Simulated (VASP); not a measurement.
A run of VASP 6.6.1:

INCAR

```
SYSTEM = Sr2Rh
  PREC = Accurate
  ENCUT = 600
  EDIFF = 1E-6
  ISMEAR = 0
  SIGMA = 0.1
  LREAL = .FALSE.
  LASPH = .TRUE.
  NELM = 100
  ALGO = Fast
  ISIF = 3
  LWAVE = .FALSE.
  LCHARG = .FALSE.
  GGA = PS
  IBRION = 2
  NSW = 70
  EDIFFG = -0.008
  PSTRESS = 300.0
```

Contents of KPOINTS:

```
regular mesh
0
G
  12 12 12
  0 0 0
```

File POSCAR:

```
Sr2Rh
1.0
    0.0000000000      3.2133730735      3.2133730735
    3.2133730735      0.0000000000      3.2133730735
    3.2133730735      3.2133730735      0.0000000000
Sr Rh
2 1
Direct
    0.7500000000      0.7500000000      0.7500000000
    0.2500000000      0.2500000000      0.2500000000
    0.0000000000      0.0000000000      0.0000000000
```

Potentials or basis: VASP PAW PBE potentials, release 64 (Sr_sv, Rh_pv).

Command:

```bash
$ cat potpaw_PBE.64/Sr_sv/POTCAR potpaw_PBE.64/Rh_pv/POTCAR > POTCAR
$ mpirun -np 1 vasp_std > vasp.out
```

Hardware: 1 thread of Intel(R) Xeon(R) Platinum 8259CL CPU @ 2.50GHz (Skylake/Cascade Lake), on a shared host.

Q: Estimate the wall time of this run.

A: Wall time 9.8 min on 1 thread of Intel(R) Xeon(R) Platinum 8259CL CPU @ 2.50GHz (Skylake/Cascade Lake), on a shared host, peak memory 0.3 GiB. Counts: scf iterations 58, k points 72, ion steps 4.
